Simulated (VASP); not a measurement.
# Ti2AlC (P6_3/mmc) in VASP: a series of runs

Runs on Ti2AlC. Level: PBEsol. Tasks: single point, relaxation of cell and atoms.

Everything below comes from runs of VASP 6.6.1. Logs are shortened: lines on timing, memory, paths and dates and some standing lists are left out, and cuts for length are marked.

## (1) The cell of the first run

Symmetry: P6_3/mmc, No. 194, hexagonal system. Conventional cell: a = 3.036 Å, b = 3.036 Å, c = 13.649 Å, α = 90.00°, β = 90.00°, γ = 120.00°. Within 2.9 Å of Ti (site symmetry 3m) lie 3 C at 2.09 Å and 3 Al at 2.87 Å and 3 Ti at 2.88 Å. Al (site symmetry -6m2) has 6 Ti at 2.87 Å and 6 Al at 3.04 Å and 6 C at 3.84 Å within 3.9 Å. Within 2.8 Å of C (site symmetry -3m) lie 6 Ti at 2.09 Å.

## (2) Single point, PBEsol

The input, INCAR:

```
  PREC = Accurate
  ENCUT = 600
  EDIFF = 1E-6
  ISMEAR = -1
  SIGMA = 0.15
  LREAL = False
  LASPH = True
  NELM = 120
  ALGO = Normal
  ISIF = 2
  LWAVE = False
  LCHARG = False
  GGA = PS
  NBANDS = 41
  GGA_COMPAT = False
```

The input, KPOINTS:

```
regular mesh
0
Gamma
  12 12 4
```

The input, POSCAR:

```
Ti2AlC
1.0
    3.0361266558      0.0000000000      0.0000000000
   -1.5180633279      2.6293628130      0.0000000000
    0.0000000000      0.0000000000     13.6488138378
Ti Al C
4 2 2
Direct
    0.3333333333      0.6666666667      0.0835412113
    0.6666666667      0.3333333333      0.5835412113
    0.6666666667      0.3333333333      0.9164587887
    0.3333333333      0.6666666667      0.4164587887
    0.3333333333      0.6666666667      0.7500000000
    0.6666666667      0.3333333333      0.2500000000
    0.0000000000      0.0000000000      0.0000000000
    0.0000000000      0.0000000000      0.5000000000
```

Potentials or basis: VASP PAW PBE potentials, release 64 (Ti_sv, Al, C).

Command:

```
cat potpaw_PBE.64/Ti_sv/POTCAR potpaw_PBE.64/Al/POTCAR potpaw_PBE.64/C/POTCAR > POTCAR
mpirun -np 1 vasp_std > vasp.out
```

OUTCAR:

```text
PREC = Accurate
   ENCUT = 600
   EDIFF = 1E-6
   ISMEAR = -1
   LREAL = False
   LASPH = True
   NELM = 120
   ISIF = 2
   GGA = PS

 ion  position               nearest neighbor table
   1  0.333  0.667  0.084-   7 2.09   7 2.09   7 2.09   6 2.87   6 2.87   6 2.87   3 2.88   3 2.88
                             3 2.88
   2  0.667  0.333  0.584-   8 2.09   8 2.09   8 2.09   5 2.87   5 2.87   5 2.87   4 2.88   4 2.88
                             4 2.88
   3  0.667  0.333  0.916-   7 2.09   7 2.09   7 2.09   5 2.87   5 2.87   5 2.87   1 2.88   1 2.88
                             1 2.88
   4  0.333  0.667  0.416-   8 2.09   8 2.09   8 2.09   6 2.87   6 2.87   6 2.87   2 2.88   2 2.88
                             2 2.88
   5  0.333  0.667  0.750-   2 2.87   3 2.87   2 2.87   3 2.87   2 2.87   3 2.87
   6  0.667  0.333  0.250-   1 2.87   4 2.87   1 2.87   4 2.87   1 2.87   4 2.87
   7  0.000  0.000  0.000-   1 2.09   3 2.09   1 2.09   3 2.09   3 2.09   1 2.09
   8  0.000  0.000  0.500-   2 2.09   4 2.09   4 2.09   2 2.09   2 2.09   4 2.09

  LATTYP: Found a hexagonal cell.
 ALAT       =     3.0361266558
 C/A-ratio  =     4.4954691899

  Lattice vectors:

 A1 = (   3.0361266558,   0.0000000000,   0.0000000000)
 A2 = (  -1.5180633279,   2.6293628130,   0.0000000000)
 A3 = (   0.0000000000,   0.0000000000,  13.6488138378)

Analysis of symmetry for initial positions (statically):
=====================================================================
 Subroutine PRICEL returns:
 Original cell was already a primitive cell.

 Routine SETGRP: Setting up the symmetry group for a
 hexagonal supercell.

 Subroutine GETGRP returns: Found 24 space group operations
 (whereof 12 operations were pure point group operations)
 out of a pool of 24 trial point group operations.

The static configuration has the point symmetry D_3d.
 The point group associated with its full space group is D_6h.

Analysis of symmetry for dynamics (positions and initial velocities):
=====================================================================
 Subroutine PRICEL returns:
 Original cell was already a primitive cell.

 Routine SETGRP: Setting up the symmetry group for a
 hexagonal supercell.

 Subroutine GETGRP returns: Found 24 space group operations
 (whereof 12 operations were pure point group operations)
 out of a pool of 24 trial point group operations.

The dynamic configuration has the point symmetry D_3d.
 The point group associated with its full space group is D_6h.

 Subroutine INISYM returns: Found 24 space group operations
 (whereof 12 operations are pure point group operations),
 and found     1 'primitive' translations

----------------------------------------------------------------------------------------

                                     Primitive cell

  volume of cell :     108.9596

  direct lattice vectors                    reciprocal lattice vectors
     3.036126656  0.000000000  0.000000000     0.329367024  0.190160140  0.000000000
    -1.518063328  2.629362813  0.000000000     0.000000000  0.380320280  0.000000000
     0.000000000  0.000000000 13.648813838     0.000000000  0.000000000  0.073266440

  length of vectors
     3.036126656  3.036126656 13.648813838     0.380320280  0.380320280  0.073266440

  position of ions in fractional coordinates (direct lattice)
     0.333333333  0.666666667  0.083541211
     0.666666667  0.333333333  0.583541211
     0.666666667  0.333333333  0.916458789
     0.333333333  0.666666667  0.416458789
     0.333333333  0.666666667  0.750000000
     0.666666667  0.333333333  0.250000000
     0.000000000  0.000000000  0.000000000
     0.000000000  0.000000000  0.500000000

  ion indices of the primitive-cell ions
   primitive index   ion index
                 1           1
                 2           2
                 3           3
                 4           4
                 5           5
                 6           6
                 7           7
                 8           8

----------------------------------------------------------------------------------------

 KPOINTS: regular mesh

Automatic generation of k-mesh.
 Grid dimensions read from file:
 generate k-points for:   12   12    4

 Generating k-lattice:

  Cartesian coordinates                     Fractional coordinates (reciprocal lattice)
     0.027447252  0.015846678  0.000000000     0.083333333 -0.000000000  0.000000000
     0.000000000  0.031693357  0.000000000     0.000000000  0.083333333  0.000000000
     0.000000000  0.000000000  0.018316610     0.000000000  0.000000000  0.250000000

  Length of vectors
     0.031693357  0.031693357  0.018316610

  Shift w.r.t. Gamma in fractional coordinates (k-lattice)
     0.000000000  0.000000000  0.000000000

 Subroutine IBZKPT returns following result:
 ===========================================

 Found     57 irreducible k-points:

 Following reciprocal coordinates:
            Coordinates               Weight
  0.000000  0.000000  0.000000      1.000000
  0.083333  0.000000  0.000000      6.000000
  0.166667  0.000000  0.000000      6.000000
  0.250000  0.000000  0.000000      6.000000
  0.333333 -0.000000  0.000000      6.000000
  0.416667  0.000000  0.000000      6.000000
[... 16 lines left out ...]
  0.250000  0.000000  0.250000     12.000000
  0.333333 -0.000000  0.250000     12.000000
 [... further k-points ...]
   k-points           NKPTS =     57   k-points in BZ     NKDIM =     57   number of bands    NBANDS=     41
   number of dos      NEDOS =    301   number of ions     NIONS =      8
   total plane-waves  NPLWV =  64512
   dimension x,y,z NGX =    24 NGY =   24 NGZ =  112
   dimension x,y,z NGXF=    48 NGYF=   48 NGZF=  224
   ions per type =               4   2   2
   NGX,Y,Z   is equivalent  to a cutoff of  13.14, 13.14, 13.64 a.u.
   NGXF,Y,Z  is equivalent  to a cutoff of  26.28, 26.28, 27.28 a.u.
 SYSTEM =  unknown system
   PREC   = accura    normal or accurate (medium, high low for compatibility)
   ISTART =      0    job   : 0-new  1-cont  2-samecut
   ICHARG =      2    charge: 1-file 2-atom 10-const
   ISPIN  =      1    spin polarized calculation?
   LNONCOLLINEAR =      F non collinear calculations
   LSORBIT =      F    spin-orbit coupling
   LASPH  =      T    aspherical Exc in radial PAW
   ENCUT  =  600.0 eV  44.10 Ry    6.64 a.u.   6.06  6.06 27.26*2*pi/ulx,y,z
   NELM   =    120;   NELMIN=  2; NELMDL= -5     # of ELM steps
   EDIFF  = 0.1E-05   stopping-criterion for ELM
   LREAL  =      F    real-space projection
[... 7 lines left out ...]
   TEBEG  =    0.0;   TEEND  =   0.0 temperature during run
   PSTRESS=    0.0 pullay stress
   NELECT =      62.0000    total number of electrons
   NUPDOWN=      -1.0000    fix difference up-down
   EMIN   =  10.00;   EMAX   =-10.00  energy-range for DOS
   EFERMI =   0.00;   METHOD = LEGACY
   ISMEAR =    -1;   SIGMA  =   0.15  broadening in eV -4-tet -1-fermi 0-gaus
   EFERMI_NEDOS =   21; number of points for ismear=-14 and -15
   IALGO  =     38    algorithm
   IMIX   =      4    mixing-type and parameters
     AMIX     =   0.40;   BMIX     =  1.00
     AMIX_MAG =   1.60;   BMIX_MAG =  1.00
  volume/ion in A,a.u.               =      13.62        91.91
  Fermi-wavevector in a.u.,A,eV,Ry     =   1.356595  2.563593 25.039491  1.840351
  Thomas-Fermi vector in A             =   2.483585
   LORBIT       =      0    0 simple, 1 ext, 2 COOP (PROOUT), +10 PAW based schemes
   GGA     = PS    functional components
   LHFCALC =     F    Hartree Fock is set to
   AEXX    =    0.0000 exact exchange contribution
   IVDW    =     0    specifies the selected vdW correction
   LEPSILON=     F    determine dielectric tensor
   LRPA    =     F    only Hartree local field effects (RPA)
 non-spin polarized calculation
  energy-cutoff  :      600.00
  volume of cell :      108.96
 maximum number of plane-waves:      3687
   NGX = 13   NGY = 13   NGZ = 55

 number of electron      61.9999997 magnetization

 Free energy of the ion-electron system (eV)
  ---------------------------------------------------
  ext. energy  EPLUGINS =         0.00000000
  ---------------------------------------------------
  free energy    TOTEN  =       -66.98378583 eV

  energy without entropy =      -66.73859515  energy(sigma->0) =      -66.86119049

 E-fermi :   8.1313     XC(G=0): -11.5948

 val. band max:        8.1085685881   @ k =   0.3333   0.3333   0.2500
 cond. band min:       8.1381329658   @ k =   0.2500   0.0833   0.2500
 fundamental gap:      0.0295643777
 Fermi energy:         8.1312806123

 k-point     1 :       0.0000    0.0000    0.0000
  band No.  band energies     occupation
      1     -48.1261      2.00000
      2     -48.1260      2.00000
      3     -48.0466      2.00000
      4     -48.0466      2.00000
      5     -24.7778      2.00000
      6     -24.7753      2.00000
[... 33 lines left out ...]
     40      10.8439      0.00000
     41      10.9026      0.00000

 k-point     2 :       0.0833    0.0000    0.0000
  band No.  band energies     occupation
      1     -48.1213      2.00000
      2     -48.1212      2.00000
      3     -48.0442      2.00000
      4     -48.0442      2.00000
      5     -24.7700      2.00000
      6     -24.7676      2.00000
[... 33 lines left out ...]
     40      10.9137      0.00000
     41      10.9694      0.00000

 k-point     3 :       0.1667    0.0000    0.0000
  band No.  band energies     occupation
      1     -48.1080      2.00000
      2     -48.1080      2.00000
      3     -48.0379      2.00000
      4     -48.0378      2.00000
      5     -24.7495      2.00000
      6     -24.7474      2.00000
[... 33 lines left out ...]
     40      11.0227      0.00000
     41      11.1279      0.00000

 k-point     4 :       0.2500    0.0000    0.0000
  band No.  band energies     occupation
      1     -48.0891      2.00000
      2     -48.0891      2.00000
      3     -48.0298      2.00000
      4     -48.0298      2.00000
      5     -24.7253      2.00000
      6     -24.7237      2.00000
[... 825 lines left out ...]
     40      11.0034      0.00000
     41      11.0684      0.00000

 k-point    23 :       0.2500    0.0000    0.2500
  band No.  band energies     occupation
      1     -48.0891      2.00000
      2     -48.0891      2.00000
      3     -48.0298      2.00000
      4     -48.0298      2.00000
      5     -24.7250      2.00000
      6     -24.7239      2.00000
[... 33 lines left out ...]
     40      11.0168      0.00000
     41      11.2094      0.00000

 k-point    24 :       0.3333   -0.0000    0.2500
  band No.  band energies     occupation
      1     -48.0689      2.00000
      2     -48.0689      2.00000
      3     -48.0230      2.00000
      4     -48.0230      2.00000
      5     -24.7133      2.00000
      6     -24.7126      2.00000
[... 33 lines left out ...]
     40      11.0080      0.00000
     41      11.3311      0.00000

 [... further k-points ...]
[... 5 lines left out ...]
  --------------------------------------------------------------------------------------
  -------------------------------------------------------------------------------------
  Total        0.0514933      0.0514933      0.0830668      0.0000000      0.0000000      0.0000000
  in kB        0.7571740      0.7571740      1.2214423      0.0000000      0.0000000      0.0000000
  external PRESSURE =       0.9119301 kB  Pullay stress =       0.0000000 kB

 VOLUME and BASIS-vectors are now :
 -----------------------------------------------------------------------------
  energy-cutoff  :      600.00
  volume of cell :      108.96
      direct lattice vectors                 reciprocal lattice vectors
     3.036126656  0.000000000  0.000000000     0.329367024  0.190160140  0.000000000
    -1.518063328  2.629362813  0.000000000     0.000000000  0.380320280  0.000000000
     0.000000000  0.000000000 13.648813838     0.000000000  0.000000000  0.073266440

 POSITION                                       TOTAL-FORCE (eV/Angst)
 -----------------------------------------------------------------------------------
     -0.00000      1.75291      1.14024        -0.000000     -0.000000      0.019057
      1.51806      0.87645      7.96465        -0.000000      0.000000      0.019057
      1.51806      0.87645     12.50858        -0.000000      0.000000     -0.019057
     -0.00000      1.75291      5.68417         0.000000     -0.000000     -0.019057
     -0.00000      1.75291     10.23661         0.000000     -0.000000     -0.000000
      1.51806      0.87645      3.41220         0.000000      0.000000     -0.000000
      0.00000      0.00000      0.00000        -0.000000      0.000000     -0.000000
      0.00000      0.00000      6.82441         0.000000      0.000000     -0.000000
 -----------------------------------------------------------------------------------
    total drift:                               -0.000000      0.000000     -0.000000

  FREE ENERGIE OF THE ION-ELECTRON SYSTEM (eV)
  ---------------------------------------------------
  free  energy   TOTEN  =       -66.9837858340 eV

  energy  without entropy=      -66.7385951470  energy(sigma->0) =      -66.86119049
```

Wall time 6.8 min (1 thread of Intel Xeon Platinum 8375C at 2.90GHz (Ice Lake), shared host); peak memory 0.41 GiB.

Results:

| Property | Result |
| --- | --- |
| Free energy | -66.9838 eV |
| Pressure | 0.1 GPa |
| Largest force | 0.019 eV/Å |
| Band gap on the k mesh | zero (bands 31 and 32 overlap by 1.76 eV) |

Forces in eV/Å, atoms in the order of the input:
```
Ti   0.000  0.000  0.019
Ti   0.000  0.000  0.019
Ti   0.000  0.000 -0.019
Ti   0.000  0.000 -0.019
Al   0.000  0.000  0.000
Al   0.000  0.000  0.000
C    0.000  0.000  0.000
C    0.000  0.000  0.000
```

Levels at points of the mesh, in eV from the Fermi level:
```tsv
k point	band 28	band 29	band 30	band 31	band 32	band 33	band 34	band 35	band 36	band 37
(0.00, 0.00, 0.00)	-1.38	0.37	0.69	0.92	0.92	0.94	0.94	1.87	1.87	1.91
(0.50, 0.00, 0.00)	-2.17	-1.34	-1.31	-0.73	-0.71	1.66	2.16	2.28	2.51	2.97
(0.00, 0.00, 0.50)	-1.82	0.55	0.55	0.93	0.93	0.93	0.93	1.89	1.89	1.89
(0.50, 0.00, 0.50)	-2.39	-1.32	-1.32	-0.72	-0.72	1.92	1.92	2.39	2.39	3.01
```

Caveat: the PAW data sets were made with another functional, which shifts forces and pressure a little.

## (3) Relaxation of cell and atoms, PBEsol

The input, INCAR:

```
SYSTEM = Ti2AlC
  PREC = Accurate
  ENCUT = 600
  EDIFF = 1E-7
  ISMEAR = -1
  SIGMA = 0.15
  LREAL = .False.
  LASPH = .True.
  NELM = 120
  ALGO = Normal
  ISIF = 3
  LWAVE = .False.
  LCHARG = .False.
  GGA = PS
  IBRION = 2
  NSW = 80
  EDIFFG = -0.001
  GGA_COMPAT = .False.
  NELMIN = 4
```

The input, KPOINTS:

```
Automatic mesh
0
Gamma
  12 12 4
  0 0 0
```

The input, POSCAR:

```
Ti2AlC
1.0
    3.0379098832      0.0000000000      0.0000000000
   -1.5189549416      2.6309071332      0.0000000000
    0.0000000000      0.0000000000     13.6365002184
Ti Al C
4 2 2
Direct
    0.3333333333      0.6666666667      0.0832777511
    0.6666666667      0.3333333333      0.5832777511
    0.6666666667      0.3333333333      0.9167222489
    0.3333333333      0.6666666667      0.4167222489
    0.3333333333      0.6666666667      0.7500000000
    0.6666666667      0.3333333333      0.2500000000
    0.0000000000      0.0000000000      0.0000000000
    0.0000000000      0.0000000000      0.5000000000
```

Potentials or basis: VASP PAW PBE potentials, release 64 (Ti_sv, Al, C).

Command:

```
cat potpaw_PBE.64/Ti_sv/POTCAR potpaw_PBE.64/Al/POTCAR potpaw_PBE.64/C/POTCAR > POTCAR
mpirun -np 1 vasp_std > vasp.out
```

It took 29 min on 1 thread of Intel Xeon Platinum 8375C at 2.90GHz (Ice Lake), shared host; peak memory 0.41 GiB.

It converged, with:

```
Free energy                           : -66.9838 eV
Relaxed volume                        : 13.63 Å³/atom
Relaxed cell                          : a = 3.037 Å, b = 3.037 Å, c = 13.651 Å, α = 90.00°, β = 90.00°, γ = 120.00°
Space group after relaxing (to 0.1 Å) : P6_3/mmc (No. 194)
Energy gained by relaxing             : 0.1 meV/atom
Ionic steps                           : 8
Pressure after relaxing               : 0.0 GPa
Band gap on the k mesh                : zero (bands 31 and 32 overlap by 1.76 eV)
```

Step by step:
| step | energy change (eV) | largest force (eV/Å) | pressure (GPa) | volume (Å³) |
| --- | --- | --- | --- | --- |
| 1 | 0.0000 | 0.1071 | 0.27 | 108.99 |
| 2 | -0.0003 | 0.0563 | -0.61 | 109.36 |
| 3 | -0.0009 | 0.0172 | -0.21 | 109.19 |
| 4 | -0.0011 | 0.0006 | 0.03 | 108.98 |
| 5 | -0.0011 | 0.0031 | 0.00 | 109.01 |
| 6 | -0.0011 | 0.0034 | 0.00 | 109.01 |
| 7 | -0.0011 | 0.0014 | -0.01 | 109.01 |
| 8 | -0.0011 | 0.0004 | -0.01 | 109.00 |

Final structure:
```
Ti Al C
1.0
     3.03652    0.00000    0.00000
    -1.51826    2.62970    0.00000
     0.00000    0.00000   13.65084
Ti Al C
4 2 2
Direct
  0.33333 0.66667 0.08359
  0.66667 0.33333 0.58359
  0.66667 0.33333 0.91641
  0.33333 0.66667 0.41641
  0.33333 0.66667 0.75000
  0.66667 0.33333 0.25000
  0.00000 0.00000 0.00000
  0.00000 0.00000 0.50000
```

Levels at points of the mesh, in eV from the Fermi level:
| k point | band 28 | band 29 | band 30 | band 31 | band 32 | band 33 | band 34 | band 35 | band 36 | band 37 |
| --- | --- | --- | --- | --- | --- | --- | --- | --- | --- | --- |
| (0.00, 0.00, 0.00) | -1.38 | 0.37 | 0.69 | 0.92 | 0.92 | 0.94 | 0.94 | 1.87 | 1.87 | 1.91 |
| (0.50, 0.00, 0.00) | -2.16 | -1.34 | -1.31 | -0.73 | -0.71 | 1.66 | 2.16 | 2.28 | 2.51 | 2.97 |
| (0.00, 0.00, 0.50) | -1.81 | 0.55 | 0.55 | 0.93 | 0.93 | 0.93 | 0.93 | 1.89 | 1.89 | 1.89 |
| (0.50, 0.00, 0.50) | -2.38 | -1.32 | -1.32 | -0.72 | -0.72 | 1.92 | 1.92 | 2.38 | 2.38 | 3.01 |

Caveat: the PAW data sets were made with another functional, which shifts forces and pressure a little.

The gap in the log of VASP goes by the Fermi energy; the results here count the filled bands.